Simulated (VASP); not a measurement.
# Sr4S3O (P1) in VASP: notebook

Sr4S3O is run at these levels: PBEsol; tasks: single point.

Everything below comes from runs of VASP 6.6.1. Logs are shortened: lines on timing, memory, paths and dates and some standing lists are left out, and cuts for length are marked.

## (1) The cell of the first run

The typed cell holds 16 atoms: a = 8.376 Å, b = 8.376 Å, c = 8.376 Å, α = 60.00°, β = 60.00°, γ = 60.00°.

## (2) Single point, PBEsol

INCAR

```
SYSTEM = Sr4S3O
PREC = Accurate
ENCUT = 520
EDIFF = 1E-7
ISMEAR = -1
SIGMA = 0.0388
LREAL = Auto
LASPH = .True.
NELM = 60
ALGO = Normal
ISIF = 2
LWAVE = .False.
LCHARG = .False.
GGA = PS
NBANDS = 78
```

KPOINTS

```
Automatic mesh
0
Gamma
  2 2 2
  0.5 0.5 0.5
```

POSCAR

```
Sr4S3O
1.0
   -5.9226114397      5.9226114397      0.0000000000
    0.0000000000      5.9226114397     -5.9226114397
   -5.9226114397      0.0000000000     -5.9226114397
Sr S O
8 6 2
Direct
    0.7486025455      0.2483828316      0.2444008044
    0.2573038963      0.7444412055      0.7511927881
    0.7450378173      0.7475188175      0.7592687020
    0.2585393311      0.2507289251      0.2488780524
    0.2473856364      0.7510242813      0.2526699607
    0.7533405737      0.2507109432      0.7456782443
    0.7516376932      0.7491740840      0.2468819734
    0.2497172092      0.2546949121      0.7436344668
    0.4962148083      0.0125467458     -0.0035441292
   -0.0069937055      0.5032467570      0.5135447481
    0.5037788702      0.5104963462      0.0004900710
   -0.0103445078      0.0148020009      0.5064957461
   -0.0156351638      0.4982584169      0.0050337592
    0.5033487390     -0.0074080497      0.4952772995
    0.5025064586      0.4895947555      0.5179969227
   -0.0187127758      0.0224020268      0.0009103248
```

Potentials or basis: VASP PAW PBE potentials, release 64 (Sr_sv, S, O).

Started as:

```console
cat potpaw_PBE.64/Sr_sv/POTCAR potpaw_PBE.64/S/POTCAR potpaw_PBE.64/O/POTCAR > POTCAR
mpirun -np 1 vasp_std > vasp.out
```

OUTCAR:

```text
SYSTEM = Sr4S3O
   PREC = Accurate
   ENCUT = 520
   EDIFF = 1E-7
   ISMEAR = -1
   LREAL = Auto
   LASPH = .True.
   NELM = 60
   ISIF = 2
   GGA = PS

 ion  position               nearest neighbor table
   1  0.749  0.248  0.244-  16 2.78  13 2.88  11 2.90  14 2.97  12 2.99  15 3.05   4 4.08   3 4.12
                             6 4.15   7 4.16   5 4.17   8 4.18   8 4.20   5 4.20   7 4.22   6 4.23
   2  0.257  0.744  0.751-  15 2.89  14 2.93  11 2.94  12 3.04  13 3.08  16 3.13   3 4.13   6 4.15
                             4 4.15   8 4.17   7 4.18   5 4.19   5 4.19   7 4.19   8 4.21   4 4.22
   3  0.745  0.748  0.759-  11 2.83  13 2.87  10 2.90   9 2.98  14 3.00  12 3.03   7 4.12   1 4.12
                             2 4.13   5 4.15   8 4.18   6 4.18   6 4.19   8 4.20   5 4.23   2 4.24
   4  0.259  0.251  0.249-   9 2.91  14 2.91  11 2.99  12 2.99  10 3.06  13 3.07   1 4.08   8 4.12
                             2 4.15   5 4.16   7 4.17   6 4.18   6 4.20   7 4.21   5 4.22   2 4.22
   5  0.247  0.751  0.253-  11 2.92  10 2.98   9 3.02  12 3.07  16 3.07  15 3.08   8 4.13   3 4.15
                             4 4.16   1 4.17   7 4.18   2 4.19   2 4.19   7 4.19   1 4.20   4 4.22
   6  0.753  0.251  0.746-  12 2.81  15 2.84  16 2.87  10 2.92   9 2.93  11 3.05   2 4.15   1 4.15
                             8 4.17   7 4.18   4 4.18   3 4.18   3 4.19   4 4.20   7 4.20   8 4.21
   7  0.752  0.749  0.247-  14 2.91  13 2.92  16 2.98   9 3.00  10 3.01  15 3.02   3 4.12   1 4.16
                             4 4.17   6 4.18   2 4.18   5 4.18   5 4.19   2 4.19   6 4.20   4 4.21
   8  0.250  0.255  0.744-  10 2.89  15 2.89   9 2.96  16 2.97  13 2.99  14 3.02   4 4.12   5 4.13
                             6 4.17   2 4.17   3 4.18   1 4.18   1 4.20   3 4.20   6 4.21   2 4.21
   9  0.496  0.013  0.996-   4 2.91   6 2.93   8 2.96   3 2.98   7 3.00   5 3.02
  10  0.993  0.503  0.514-   8 2.89   3 2.90   6 2.92   5 2.98   7 3.01   4 3.06
  11  0.504  0.510  0.000-   3 2.83   1 2.90   5 2.92   2 2.94   4 2.99   6 3.05
  12  0.990  0.015  0.506-   6 2.81   1 2.99   4 2.99   3 3.03   2 3.04   5 3.07
  13  0.984  0.498  0.005-   3 2.87   1 2.88   7 2.92   8 2.99   4 3.07   2 3.08
  14  0.503  0.993  0.495-   4 2.91   7 2.91   2 2.93   1 2.97   3 3.00   8 3.02
  15  0.503  0.490  0.518-   6 2.84   2 2.89   8 2.89   7 3.02   1 3.05   5 3.08
  16  0.981  0.022  0.001-   1 2.78   6 2.87   8 2.97   7 2.98   5 3.07   2 3.13

  LATTYP: Found a face centered cubic cell.
 ALAT       =    11.8452228794

  Lattice vectors:

 A1 = (  -5.9226114397,   5.9226114397,   0.0000000000)
 A2 = (   0.0000000000,   5.9226114397,  -5.9226114397)
 A3 = (  -5.9226114397,   0.0000000000,  -5.9226114397)

Analysis of symmetry for initial positions (statically):
=====================================================================
 Subroutine PRICEL returns:
 Original cell was already a primitive cell.

 Routine SETGRP: Setting up the symmetry group for a
 face centered cubic supercell.

 Subroutine GETGRP returns: Found  1 space group operations
 (whereof  1 operations were pure point group operations)
 out of a pool of 48 trial point group operations.

The static configuration has the point symmetry C_1 .

Analysis of symmetry for dynamics (positions and initial velocities):
=====================================================================
 Subroutine PRICEL returns:
 Original cell was already a primitive cell.

 Routine SETGRP: Setting up the symmetry group for a
 face centered cubic supercell.

 Subroutine GETGRP returns: Found  1 space group operations
 (whereof  1 operations were pure point group operations)
 out of a pool of 48 trial point group operations.

The dynamic configuration has the point symmetry C_1 .

 Subroutine INISYM returns: Found  1 space group operations
 (whereof  1 operations are pure point group operations),
 and found     1 'primitive' translations

----------------------------------------------------------------------------------------

                                     Primitive cell

  volume of cell :     415.4987

  direct lattice vectors                    reciprocal lattice vectors
    -5.922611440  5.922611440  0.000000000    -0.084422219  0.084422219  0.084422219
     0.000000000  5.922611440 -5.922611440     0.084422219  0.084422219 -0.084422219
    -5.922611440  0.000000000 -5.922611440    -0.084422219 -0.084422219 -0.084422219

  length of vectors
     8.375837423  8.375837423  8.375837423     0.146223573  0.146223573  0.146223573

  position of ions in fractional coordinates (direct lattice)
     0.748602545  0.248382832  0.244400804
     0.257303896  0.744441206  0.751192788
     0.745037817  0.747518818  0.759268702
     0.258539331  0.250728925  0.248878052
     0.247385636  0.751024281  0.252669961
     0.753340574  0.250710943  0.745678244
[... 8 lines left out ...]
     0.502506459  0.489594756  0.517996923
     0.981287224  0.022402027  0.000910325

[... 77 lines left out ...]
   PSTRESS=    0.0 pullay stress
   NELECT =     128.0000    total number of electrons
   NUPDOWN=      -1.0000    fix difference up-down
   EMIN   =  10.00;   EMAX   =-10.00  energy-range for DOS
   EFERMI =   0.00;   METHOD = LEGACY
   ISMEAR =    -1;   SIGMA  =   0.04  broadening in eV -4-tet -1-fermi 0-gaus
   EFERMI_NEDOS =   21; number of points for ismear=-14 and -15
   IALGO  =     38    algorithm
   IMIX   =      4    mixing-type and parameters
     AMIX     =   0.40;   BMIX     =  1.00
     AMIX_MAG =   1.60;   BMIX_MAG =  1.00
  volume/ion in A,a.u.               =      25.97       175.25
  Fermi-wavevector in a.u.,A,eV,Ry     =   1.105660  2.089394 16.632904  1.222484
  Thomas-Fermi vector in A             =   2.242150
   LORBIT       =      0    0 simple, 1 ext, 2 COOP (PROOUT), +10 PAW based schemes
   GGA     = PS    functional components
   LHFCALC =     F    Hartree Fock is set to
   AEXX    =    0.0000 exact exchange contribution
   IVDW    =     0    specifies the selected vdW correction
   LEPSILON=     F    determine dielectric tensor
   LRPA    =     F    only Hartree local field effects (RPA)
 non-spin polarized calculation
  energy-cutoff  :      520.00
  volume of cell :      415.50
 maximum number of plane-waves:     11212
 NGX is ok and might be reduce to    64
   NGX = 31   NGY = 31   NGZ = 31

 number of electron     128.0000001 magnetization

 Free energy of the ion-electron system (eV)
  ---------------------------------------------------
  ext. energy  EPLUGINS =         0.00000000
  ---------------------------------------------------
  free energy    TOTEN  =       -85.95443882 eV

  energy without entropy =      -85.95443882  energy(sigma->0) =      -85.95443882

 E-fermi :   2.6471     XC(G=0):  -9.1178

 val. band max:        1.7384405472   @ k =   0.0000   0.2500   0.0000
 cond. band min:       4.2717756594   @ k =   0.0000   0.2500   0.0000
 fundamental gap:      2.5333351122
 Fermi energy:         2.6470592825

 k-point     1 :       0.2500    0.2500    0.2500
  band No.  band energies     occupation
      1     -32.1350      2.00000
      2     -32.0152      2.00000
      3     -31.9113      2.00000
      4     -31.9025      2.00000
      5     -31.8089      2.00000
      6     -31.6651      2.00000
[... 68 lines left out ...]
     75       6.6596      0.00000
     76       7.1770      0.00000

 k-point     2 :       0.2500    0.0000    0.0000
  band No.  band energies     occupation
      1     -32.1351      2.00000
      2     -32.0151      2.00000
      3     -31.9105      2.00000
      4     -31.9035      2.00000
      5     -31.8087      2.00000
      6     -31.6653      2.00000
[... 68 lines left out ...]
     75       6.6669      0.00000
     76       7.2001      0.00000

 k-point     3 :       0.0000    0.0000   -0.2500
  band No.  band energies     occupation
      1     -32.1350      2.00000
      2     -32.0151      2.00000
      3     -31.9114      2.00000
      4     -31.9025      2.00000
      5     -31.8089      2.00000
      6     -31.6642      2.00000
[... 1016 lines left out ...]
     75       6.9589      0.00000
     76       7.0223      0.00000

 k-point    16 :       0.5000    0.2500    0.0000
  band No.  band energies     occupation
      1     -32.1350      2.00000
      2     -32.0149      2.00000
      3     -31.9106      2.00000
      4     -31.9035      2.00000
      5     -31.8087      2.00000
      6     -31.6644      2.00000
[... 68 lines left out ...]
     75       6.9652      0.00000
     76       7.0690      0.00000
 [bands above 76 left out]

------------------------ aborting loop because EDIFF is reached ----------------------------------------

  FORCE on cell =-STRESS in cart. coord.  units (eV):
  Direction    XX          YY          ZZ          XY          YZ          ZX
  --------------------------------------------------------------------------------------
  -------------------------------------------------------------------------------------
  Total       -6.2398550     -6.1733061     -5.9580043      0.0799159     -0.0072155      0.0184905
  in kB      -24.0610935    -23.8044789    -22.9742677      0.3081583     -0.0278233      0.0713000
  external PRESSURE =     -23.6132800 kB  Pullay stress =       0.0000000 kB

 VOLUME and BASIS-vectors are now :
 -----------------------------------------------------------------------------
  energy-cutoff  :      520.00
  volume of cell :      415.50
      direct lattice vectors                 reciprocal lattice vectors
    -5.922611440  5.922611440  0.000000000    -0.084422219  0.084422219  0.084422219
     0.000000000  5.922611440 -5.922611440     0.084422219  0.084422219 -0.084422219
    -5.922611440  0.000000000 -5.922611440    -0.084422219 -0.084422219 -0.084422219

 POSITION                                       TOTAL-FORCE (eV/Angst)
 -----------------------------------------------------------------------------------
     -5.88117      5.90476     -2.91857        -0.393850     -0.055207      0.310143
     -5.97293      5.93295     -8.85806         0.346568     -0.198021      0.271737
     -8.90942      8.83983     -8.92412         0.239175      0.548914     -0.082699
     -3.00524      3.01620     -2.95898         0.327673     -0.269039     -0.152533
     -2.96163      5.91319     -5.94449         0.047072      0.128841     -0.406241
     -8.87811      5.94661     -5.90123         0.039577     -0.082479     -0.402387
[... 8 lines left out ...]
     -6.04405      5.87583     -5.96757         0.210727     -0.043800     -0.229016
     -5.81717      5.94446     -0.13807        -0.178015     -0.113872      0.019996
 -----------------------------------------------------------------------------------
    total drift:                               -0.001731      0.000224      0.006357

  FREE ENERGIE OF THE ION-ELECTRON SYSTEM (eV)
  ---------------------------------------------------
  free  energy   TOTEN  =       -85.9544388187 eV

  energy  without entropy=      -85.9544388186  energy(sigma->0) =      -85.95443882
```

Wall time 16 min (1 thread of Intel Xeon Platinum 8559C (Emerald Rapids), shared host); peak memory 0.75 GiB.

Results:

* Free energy: -85.9544 eV
* Pressure: -2.4 GPa
* Largest force: 0.763 eV/Å
* Band gap on the k mesh: 2.53 eV

Forces in eV/Å, atoms in the order of the input:
```
Sr  -0.394 -0.055  0.310
Sr   0.347 -0.198  0.272
Sr   0.239  0.549 -0.083
Sr   0.328 -0.269 -0.153
Sr   0.047  0.129 -0.406
Sr   0.040 -0.082 -0.402
Sr  -0.044  0.016 -0.102
Sr  -0.285  0.025 -0.130
S   -0.154 -0.351  0.088
S    0.304  0.373  0.416
S    0.233 -0.542 -0.038
S   -0.209 -0.028  0.733
S   -0.440  0.585  0.029
S   -0.045  0.006 -0.325
O    0.211 -0.044 -0.229
O   -0.178 -0.114  0.020
```

Stress tensor (GPa, compression positive):
```
-2.41  0.03  0.01
 0.03 -2.38  0.00
 0.01  0.00 -2.30
```

Levels at points of the mesh, in eV from the valence-band top:
```csv
k point,band 60,band 61,band 62,band 63,band 64,band 65,band 66,band 67,band 68,band 69
"(0.25, 0.25, 0.25)",-0.40,-0.39,-0.15,-0.01,0.00,2.55,2.61,2.63,3.37,4.27
```

Caveat: the atoms stand as in a frame of molecular dynamics; the PAW data sets were made with another functional, which shifts forces and pressure a little; a shifted mesh leaves out Γ, where band edges can lie. A k mesh can miss the band edges.

## (3) Single point, PBEsol

INCAR

```
  PREC = Accurate
  ENCUT = 520
  EDIFF = 1E-7
  ISMEAR = -1
  SIGMA = 0.0388
  LREAL = Auto
  LASPH = T
  NELM = 100
  ALGO = Normal
  ISIF = 2
  LWAVE = F
  LCHARG = F
  GGA = PS
  NBANDS = 78
```

KPOINTS is that of step 2.

POSCAR

```
Sr4S3O
1.0
   -5.9226114397      5.9226114397      0.0000000000
    0.0000000000      5.9226114397     -5.9226114397
   -5.9226114397      0.0000000000     -5.9226114397
Sr S O
8 6 2
Direct
    0.7495029085      0.2454705183      0.2344632117
    0.2666790682      0.7357939221      0.7486267747
    0.7448878835      0.7455870683      0.7654811642
    0.2656724177      0.2534666532      0.2494674039
    0.2491069210      0.7527886213      0.2548069404
    0.7523827192      0.2544052595      0.7425699870
    0.7502762160      0.7479302914      0.2445336005
    0.2461241996      0.2606880454      0.7403300123
    0.4959532682      0.0102021719     -0.0063606232
   -0.0118390343      0.5246623101      0.5107591526
    0.5033926386      0.5211993107      0.0045395516
   -0.0073945422      0.0089310265      0.5143155230
   -0.0201546229      0.5019697865      0.0056316374
    0.5037693305     -0.0078833468      0.4921411829
    0.5069597306      0.5023293407      0.5138842099
   -0.0389884601      0.0393913230      0.0063035538
```

Potentials or basis: VASP PAW PBE potentials, release 64 (Sr_sv, S, O).

Started as:

```console
cat potpaw_PBE.64/Sr_sv/POTCAR potpaw_PBE.64/S/POTCAR potpaw_PBE.64/O/POTCAR > POTCAR
mpirun -np 1 vasp_std > vasp.out
```

It took 15 min on 1 thread of Intel Xeon Platinum 8559C (Emerald Rapids), shared host; peak memory 0.74 GiB.

The run converged. Its results:

```yaml
Free_energy: -85.7582 eV
Pressure: -2.0 GPa
Largest_force: 1.103 eV/Å
Band_gap_on_the_k_mesh: 2.54 eV
```

Forces in eV/Å, atoms in the order of the input:
```
Sr  -0.862  0.035  0.538
Sr   0.539 -0.125  0.477
Sr   0.546  0.942 -0.174
Sr   0.588 -0.556 -0.075
Sr  -0.037  0.229 -0.670
Sr  -0.046  0.011 -0.378
Sr  -0.082 -0.062 -0.307
Sr  -0.385 -0.107 -0.115
S   -0.011 -0.132 -0.274
S    0.129 -0.027  0.933
S    0.437 -0.962  0.245
S   -0.008  0.204  0.655
S   -0.774  0.640  0.233
S   -0.139  0.004 -0.546
O    0.165 -0.115 -0.465
O   -0.058  0.020 -0.075
```

Stress tensor (GPa, compression positive):
```
-2.09  0.05 -0.07
 0.05 -2.15 -0.02
-0.07 -0.02 -1.67
```

Levels at points of the mesh, in eV from the valence-band top:
| k point | band 61 | band 62 | band 63 | band 64 | band 65 | band 66 | band 67 | band 68 |
| --- | --- | --- | --- | --- | --- | --- | --- | --- |
| (0.25, 0.25, 0.25) | -0.40 | -0.17 | -0.04 | -0.01 | 2.58 | 2.66 | 2.68 | 3.36 |

Caveat: the atoms stand as in a frame of molecular dynamics; the PAW data sets were made with another functional, which shifts forces and pressure a little; a shifted mesh leaves out Γ, where band edges can lie. A k mesh can miss the band edges.

## (4) Single point, PBEsol

INCAR

```
  ALGO = Normal
  EDIFF = 1E-7
  ENCUT = 520
  GGA = PS
  ISIF = 2
  ISMEAR = -1
  LASPH = T
  LCHARG = T
  LELF = T
  LREAL = Auto
  LVHAR = T
  LWAVE = F
  NBANDS = 78
  NELM = 80
  PREC = Accurate
  SIGMA = 0.0388
```

KPOINTS is that of step 3.

POSCAR

```
Sr4S3O
1.0
   -5.9226114397      5.9226114397      0.0000000000
    0.0000000000      5.9226114397     -5.9226114397
   -5.9226114397      0.0000000000     -5.9226114397
Sr S O
8 6 2
Direct
    0.7504628736      0.2403080152      0.2287774597
    0.2708290956      0.7306767537      0.7457977862
    0.7469296348      0.7475553723      0.7708765038
    0.2614340001      0.2558726020      0.2577106426
    0.2497040394      0.7546368769      0.2563890972
    0.7482414717      0.2579878007      0.7434059358
    0.7453495042      0.7449425891      0.2485681384
    0.2481971872      0.2592635893      0.7381788497
    0.4945657046      0.0052764731     -0.0039633699
   -0.0105347954      0.5299252757      0.5029096591
    0.4940151874      0.5323270034      0.0077231134
    0.0000361327      0.0059014508      0.5123736431
   -0.0100125596      0.4982167968      0.0080056746
    0.4975598231     -0.0081123843      0.4988329101
    0.5048090746      0.5298103771      0.5125424875
   -0.0670230529      0.0620857039      0.0102855811
```

Started as:

```console
cat potpaw_PBE.64/Sr_sv/POTCAR potpaw_PBE.64/S/POTCAR potpaw_PBE.64/O/POTCAR > POTCAR
mpirun -np 1 vasp_std > vasp.out
```

Wall time 15 min (1 thread of Intel Xeon Platinum 8559C (Emerald Rapids), shared host); peak memory 0.74 GiB.

It converged, with:

```
Free energy            : -85.9199 eV
Pressure               : -1.6 GPa
Largest force          : 1.065 eV/Å
Band gap on the k mesh : 2.65 eV (least direct gap 2.66 eV)
```

Forces on the atoms (eV/Å):
```
Sr  -0.774  0.195  0.412
Sr   0.537 -0.050  0.660
Sr   0.546  0.812  0.194
Sr   0.713 -0.475  0.144
Sr  -0.218  0.229 -0.834
Sr  -0.224  0.070 -0.348
Sr  -0.062 -0.246 -0.452
Sr  -0.281 -0.261 -0.339
S    0.144  0.132 -0.472
S   -0.131 -0.185  0.677
S    0.208 -0.898  0.533
S    0.169  0.082  0.280
S   -0.506  0.400  0.244
S   -0.255  0.262 -0.544
O    0.095 -0.197 -0.367
O    0.040  0.130  0.214
```

Stress tensor (GPa, compression positive):
```
-1.95 -0.04 -0.12
-0.04 -1.91 -0.10
-0.12 -0.10 -0.86
```

Levels at points of the mesh, in eV from the valence-band top:
```tsv
k point	band 61	band 62	band 63	band 64	band 65	band 66	band 67	band 68
(0.25, 0.25, 0.25)	-0.39	-0.23	-0.11	-0.02	2.65	2.79	2.83	3.38
```

Caveat: the atoms stand as in a frame of molecular dynamics; the PAW data sets were made with another functional, which shifts forces and pressure a little; a shifted mesh leaves out Γ, where band edges can lie.

## (5) Overview

```tsv
cell	gap on the mesh (eV)	pressure (GPa)	largest force (eV/Å)
as given, atomic positions A	2.53	-2.4	0.76
as given, atomic positions B	2.54	-2.0	1.10
as given, atomic positions C	2.65	-1.6	1.06
```

Alike in all rows: task single point; level PBEsol; potentials or basis VASP PAW PBE potentials, release 64 (Sr_sv, S, O); no spin polarisation; k mesh 2 × 2 × 2, shifted; cutoff (eV) 520; smearing fermi-dirac 0.0388 eV.

Caveats: the atoms stand as in a frame of molecular dynamics; the PAW data sets were made with another functional, which shifts forces and pressure a little; a shifted mesh leaves out Γ, where band edges can lie.

Total energies depend on the potentials used, so only differences within one code and one set of settings carry meaning.
